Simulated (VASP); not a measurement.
# Pt3Rh (P1) in VASP: single point with r2SCAN

Aim: the single point of Pt3Rh with r2SCAN.

Everything below comes from runs of VASP 6.6.1. Logs are shortened: lines on timing, memory, paths and dates and some standing lists are left out, and cuts for length are marked.

## 1. The cell of the first run

The typed cell holds 4 atoms: a = 3.880 Å, b = 4.051 Å, c = 3.779 Å, α = 88.79°, β = 91.75°, γ = 90.70°.

## 2. Single point, r2SCAN

POSCAR

```
Pt3Rh
1.0
    3.8796446042     -0.0237995342     -0.0582066890
   -0.0237995342      4.0503080989      0.0412785692
   -0.0582066890      0.0412785692      3.7781159517
Rh Pt
1 3
Direct
    0.4941400000      0.4967000000      0.4973500000
    0.4967900000      0.9924000000      0.9923900000
    0.0027800000      0.5037400000      0.9949300000
    0.0018400000      0.9999200000      0.5026700000
```

INCAR.step1

```
ALGO     = Normal         # electronic algorithm
EDIFF    = 1E-4           # SCF threshold, eV
ENCUT    = 520            # plane-wave cutoff, eV
GGA      = PE             # functional
ISMEAR   = -1             # smearing method
LASPH    = True           # aspherical terms in the spheres
LCHARG   = False          # write CHGCAR
LREAL    = False          # projectors in reciprocal space
LWAVE    = True           # write WAVECAR
NBANDS   = 30             # bands
NELM     = 100            # most SCF steps
PREC     = Accurate       # precision mode
SIGMA    = 0.05           # smearing width, eV
```

INCAR.step2

```
ALGO     = Normal         # electronic algorithm
EDIFF    = 1E-7           # SCF threshold, eV
ENCUT    = 520            # plane-wave cutoff, eV
ISIF     = 2              # what is computed and relaxed
ISMEAR   = -1             # smearing method
ISTART   = 1            
LASPH    = True           # aspherical terms in the spheres
LCHARG   = False          # write CHGCAR
LMIXTAU  = True         
LREAL    = False          # projectors in reciprocal space
LWAVE    = False          # write WAVECAR
METAGGA  = R2SCAN         # meta-GGA
NBANDS   = 30             # bands
NELM     = 100            # most SCF steps
PREC     = Accurate       # precision mode
SIGMA    = 0.05           # smearing width, eV
```

KPOINTS

```
k-points
0
Gamma
  4 4 4
```

Potentials or basis: VASP PAW PBE potentials, release 64 (Rh_pv, Pt).

Run with:

```
> cat potpaw_PBE.64/Rh_pv/POTCAR potpaw_PBE.64/Pt/POTCAR > POTCAR
> cp INCAR.step1 INCAR
> mpirun -np 1 vasp_std > vasp.out
> cp INCAR.step2 INCAR
> mpirun -np 1 vasp_std > vasp.out
```

OUTCAR:

```text
EDIFF = 1E-7
   ENCUT = 520
   ISIF = 2
   ISMEAR = -1
   ISTART = 1
   LASPH = True
   LREAL = False
   METAGGA = R2SCAN
   NELM = 100
   PREC = Accurate

 ion  position               nearest neighbor table
   1  0.494  0.497  0.497-   3 2.65   3 2.68   3 2.72   2 2.74   2 2.74   4 2.76   2 2.77   3 2.78
                             4 2.81   4 2.82   2 2.83   4 2.83
   2  0.497  0.992  0.992-   4 2.63   4 2.71   4 2.74   3 2.74   1 2.74   1 2.74   4 2.76   1 2.77
                             3 2.80   1 2.83   3 2.84   3 2.84
   3  0.003  0.504  0.995-   1 2.65   1 2.68   4 2.71   1 2.72   2 2.74   4 2.77   1 2.78   4 2.79
                             2 2.80   4 2.81   2 2.84   2 2.84
   4  0.002  1.000  0.503-   2 2.63   2 2.71   3 2.71   2 2.74   1 2.76   2 2.76   3 2.77   3 2.79
                             3 2.81   1 2.81   1 2.82   1 2.83

  LATTYP: Found a triclinic cell.
 ALAT       =     3.7787897644
 B/A-ratio  =     1.0268245792
 C/A-ratio  =     1.0719274183
 COS(alpha) =     0.0121609082
 COS(beta)  =     0.0212024443
 COS(gamma) =     0.0304669590

  Lattice vectors:

 A1 = (   0.0582066890,  -0.0412785692,  -3.7781159517)
 A2 = (   3.8796446042,  -0.0237995342,  -0.0582066890)
 A3 = (   0.0237995342,  -4.0503080989,  -0.0412785692)

Analysis of symmetry for initial positions (statically):
=====================================================================
 Subroutine PRICEL returns:
 Original cell was already a primitive cell.

 Routine SETGRP: Setting up the symmetry group for a
 triclinic supercell.

 Subroutine GETGRP returns: Found  1 space group operations
 (whereof  1 operations were pure point group operations)
 out of a pool of  2 trial point group operations.

The static configuration has the point symmetry C_1 .

Analysis of symmetry for dynamics (positions and initial velocities):
=====================================================================
 Subroutine PRICEL returns:
 Original cell was already a primitive cell.

 Routine SETGRP: Setting up the symmetry group for a
 triclinic supercell.

 Subroutine GETGRP returns: Found  1 space group operations
 (whereof  1 operations were pure point group operations)
 out of a pool of  2 trial point group operations.

The dynamic configuration has the point symmetry C_1 .

 Subroutine INISYM returns: Found  1 space group operations
 (whereof  1 operations are pure point group operations),
 and found     1 'primitive' translations

----------------------------------------------------------------------------------------

                                     Primitive cell

  volume of cell :      59.3460

  direct lattice vectors                    reciprocal lattice vectors
     3.879644604 -0.023799534 -0.058206689     0.257823967  0.001474651  0.003955995
    -0.023799534  4.050308099  0.041278569     0.001474651  0.246930727 -0.002675173
    -0.058206689  0.041278569  3.778115952     0.003955995 -0.002675173  0.264772364

  length of vectors
     3.880154210  4.050588357  3.778789764     0.257858532  0.246949621  0.264815429

  position of ions in fractional coordinates (direct lattice)
     0.494140000  0.496700000  0.497350000
     0.496790000  0.992400000  0.992390000
     0.002780000  0.503740000  0.994930000
     0.001840000  0.999920000  0.502670000

  ion indices of the primitive-cell ions
   primitive index   ion index
                 1           1
                 2           2
                 3           3
                 4           4

----------------------------------------------------------------------------------------

 KPOINTS: k-points

Automatic generation of k-mesh.
 Grid dimensions read from file:
 generate k-points for:    4    4    4

 Generating k-lattice:

  Cartesian coordinates                     Fractional coordinates (reciprocal lattice)
     0.064455992  0.000368663  0.000988999     0.250000000 -0.000000000  0.000000000
     0.000368663  0.061732682 -0.000668793     0.000000000  0.250000000  0.000000000
     0.000988999 -0.000668793  0.066193091     0.000000000  0.000000000  0.250000000

  Length of vectors
     0.064464633  0.061737405  0.066203857

  Shift w.r.t. Gamma in fractional coordinates (k-lattice)
     0.000000000  0.000000000  0.000000000

 Subroutine IBZKPT returns following result:
 ===========================================

 Found     36 irreducible k-points:

 Following reciprocal coordinates:
            Coordinates               Weight
  0.000000  0.000000  0.000000      1.000000
  0.250000  0.000000  0.000000      2.000000
  0.500000  0.000000  0.000000      1.000000
 -0.000000  0.250000  0.000000      2.000000
  0.250000  0.250000  0.000000      2.000000
  0.500000  0.250000 -0.000000      2.000000
[... 16 lines left out ...]
 -0.000000 -0.250000  0.250000      2.000000
  0.250000 -0.250000  0.250000      2.000000
 [... further k-points ...]
   k-points           NKPTS =     36   k-points in BZ     NKDIM =     36   number of bands    NBANDS=     30
   number of dos      NEDOS =    301   number of ions     NIONS =      4
   total plane-waves  NPLWV =  25200
   dimension x,y,z NGX =    30 NGY =   30 NGZ =   28
   dimension x,y,z NGXF=    60 NGYF=   60 NGZF=   56
   ions per type =               1   3
   NGX,Y,Z   is equivalent  to a cutoff of  12.85, 12.31, 12.32 a.u.
   NGXF,Y,Z  is equivalent  to a cutoff of  25.71, 24.63, 24.64 a.u.
 SYSTEM =  unknown system
   PREC   = accura    normal or accurate (medium, high low for compatibility)
   ISTART =      1    job   : 0-new  1-cont  2-samecut
   ICHARG =      0    charge: 1-file 2-atom 10-const
   ISPIN  =      1    spin polarized calculation?
   LNONCOLLINEAR =      F non collinear calculations
   LSORBIT =      F    spin-orbit coupling
   LASPH  =      T    aspherical Exc in radial PAW
   ENCUT  =  520.0 eV  38.22 Ry    6.18 a.u.   7.21  7.53  7.03*2*pi/ulx,y,z
   NELM   =    100;   NELMIN=  2; NELMDL=  0     # of ELM steps
   EDIFF  = 0.1E-06   stopping-criterion for ELM
   LREAL  =      F    real-space projection
   EDIFFG = 0.1E-05   stopping-criterion for IOM
   NSW    =      0    number of steps for IOM
   IBRION =     -1    ionic relax: 0-MD 1-quasi-New 2-CG
   NFREE  =      0    steps in history (QN), initial steepest desc. (CG)
   ISIF   =      2    stress and relaxation
   ISYM   =      2    0-nonsym 1-usesym 2-fastsym
   POTIM  = 0.5000    time-step for ionic-motion
   TEBEG  =    0.0;   TEEND  =   0.0 temperature during run
   PSTRESS=    0.0 pullay stress
   NELECT =      45.0000    total number of electrons
   NUPDOWN=      -1.0000    fix difference up-down
   EMIN   =  10.00;   EMAX   =-10.00  energy-range for DOS
   EFERMI =   0.00;   METHOD = LEGACY
   ISMEAR =    -1;   SIGMA  =   0.05  broadening in eV -4-tet -1-fermi 0-gaus
   EFERMI_NEDOS =   21; number of points for ismear=-14 and -15
   IALGO  =     38    algorithm
   IMIX   =      4    mixing-type and parameters
     AMIX     =   0.40;   BMIX     =  1.00
     AMIX_MAG =   1.60;   BMIX_MAG =  1.00
  volume/ion in A,a.u.               =      14.84       100.12
  Fermi-wavevector in a.u.,A,eV,Ry     =   1.492846  2.821070 30.321810  2.228590
  Thomas-Fermi vector in A             =   2.605322
   LORBIT       =      0    0 simple, 1 ext, 2 COOP (PROOUT), +10 PAW based schemes
   METAGGA = R2SCAN    functional components
   LHFCALC =     F    Hartree Fock is set to
   AEXX    =    0.0000 exact exchange contribution
   IVDW    =     0    specifies the selected vdW correction
   LEPSILON=     F    determine dielectric tensor
   LRPA    =     F    only Hartree local field effects (RPA)
 non-spin polarized calculation
  energy-cutoff  :      520.00
  volume of cell :       59.35
 maximum number of plane-waves:      1608
 NGX is ok and might be reduce to    30
   NGX = 15   NGY = 15   NGZ = 15

 number of electron      45.0000000 magnetization

 Free energy of the ion-electron system (eV)
  ---------------------------------------------------
  ext. energy  EPLUGINS =         0.00000000
  ---------------------------------------------------
  free energy    TOTEN  =      -178.31306363 eV

  energy without entropy =     -178.24073211  energy(sigma->0) =     -178.27689787

 E-fermi :  11.0384     XC(G=0): -14.7198

 val. band max:       11.0201427109   @ k =  -0.0000   0.5000   0.2500
 cond. band min:      11.0425952095   @ k =   0.5000   0.5000   0.5000
 fundamental gap:      0.0224524986
 Fermi energy:        11.0384374488

 k-point     1 :       0.0000    0.0000    0.0000
  band No.  band energies     occupation
      1     -36.7718      2.00000
      2     -36.7349      2.00000
      3     -36.6656      2.00000
      4       1.0530      2.00000
      5       3.8629      2.00000
      6       4.0056      2.00000
[... 22 lines left out ...]
     29      21.0345      0.00000
     30      22.6753      0.00000

 k-point     2 :       0.2500    0.0000    0.0000
  band No.  band energies     occupation
      1     -36.7748      2.00000
      2     -36.7366      2.00000
      3     -36.6674      2.00000
      4       1.9028      2.00000
      5       4.3155      2.00000
      6       4.4760      2.00000
[... 22 lines left out ...]
     29      20.6990      0.00000
     30      22.0655      0.00000

 k-point     3 :       0.5000    0.0000    0.0000
  band No.  band energies     occupation
      1     -36.7779      2.00000
      2     -36.7381      2.00000
      3     -36.6691      2.00000
      4       3.4809      2.00000
      5       4.3710      2.00000
      6       5.2084      2.00000
[... 22 lines left out ...]
     29      20.1267      0.00000
     30      20.4535      0.00000

 k-point     4 :      -0.0000    0.2500    0.0000
  band No.  band energies     occupation
      1     -36.7725      2.00000
      2     -36.7373      2.00000
      3     -36.6668      2.00000
      4       1.8249      2.00000
      5       4.1978      2.00000
      6       4.3880      2.00000
[... 616 lines left out ...]
     29      18.4926      0.00000
     30      22.0378      0.00000

 k-point    23 :      -0.0000   -0.2500    0.2500
  band No.  band energies     occupation
      1     -36.7766      2.00000
      2     -36.7382      2.00000
      3     -36.6683      2.00000
      4       2.6691      2.00000
      5       4.8372      2.00000
      6       4.9048      2.00000
[... 22 lines left out ...]
     29      22.0628      0.00000
     30      22.5051      0.00000

 k-point    24 :       0.2500   -0.2500    0.2500
  band No.  band energies     occupation
      1     -36.7792      2.00000
      2     -36.7379      2.00000
      3     -36.6687      2.00000
      4       3.1735      2.00000
      5       4.9207      2.00000
      6       4.9620      2.00000
[... 22 lines left out ...]
     29      19.5122      0.00000
     30      20.6289      0.00000

 [... further k-points ...]
[... 5 lines left out ...]
  --------------------------------------------------------------------------------------
  -------------------------------------------------------------------------------------
  Total        2.2869190     -1.0759067      3.3080988      0.2145464     -0.7373606      1.6836068
  in kB       61.7404322    -29.0464791     89.3094388      5.7921536    -19.9066788     45.4526877
  external PRESSURE =      40.6677973 kB  Pullay stress =       0.0000000 kB

 VOLUME and BASIS-vectors are now :
 -----------------------------------------------------------------------------
  energy-cutoff  :      520.00
  volume of cell :       59.35
      direct lattice vectors                 reciprocal lattice vectors
     3.879644604 -0.023799534 -0.058206689     0.257823967  0.001474651  0.003955995
    -0.023799534  4.050308099  0.041278569     0.001474651  0.246930727 -0.002675173
    -0.058206689  0.041278569  3.778115952     0.003955995 -0.002675173  0.264772364

 POSITION                                       TOTAL-FORCE (eV/Angst)
 -----------------------------------------------------------------------------------
      1.87632      2.02056      1.87079         0.249451     -0.108679     -0.054224
      1.84599      4.04867      3.76141         0.367909      0.234475      0.412968
     -0.05911      2.08131      3.77959        -0.286718     -0.249113      0.176013
     -0.04592      4.07069      1.94031        -0.330642      0.123317     -0.534757
 -----------------------------------------------------------------------------------
    total drift:                                0.000203      0.000340      0.000238

  FREE ENERGIE OF THE ION-ELECTRON SYSTEM (eV)
  ---------------------------------------------------
  free  energy   TOTEN  =      -178.3130636349 eV

  energy  without entropy=     -178.2407321086  energy(sigma->0) =     -178.27689787
```

Run time: 2 min. Hardware: 1 thread of Intel Xeon 6975P-C (Granite Rapids), shared host; peak memory 0.2 GiB.

What came out:

- Free energy: -178.3131 eV
- Pressure: 4.1 GPa
- Largest force: 0.641 eV/Å

Forces on the atoms (eV/Å):
```
Rh   0.249 -0.109 -0.054
Pt   0.368  0.234  0.413
Pt  -0.287 -0.249  0.176
Pt  -0.331  0.123 -0.535
```

Caveat: the k points lie up to 0.42 Å⁻¹ apart; the PAW data sets were made with another functional, which shifts forces and pressure a little; spin-orbit coupling is left out, which moves the levels of the heavy elements.
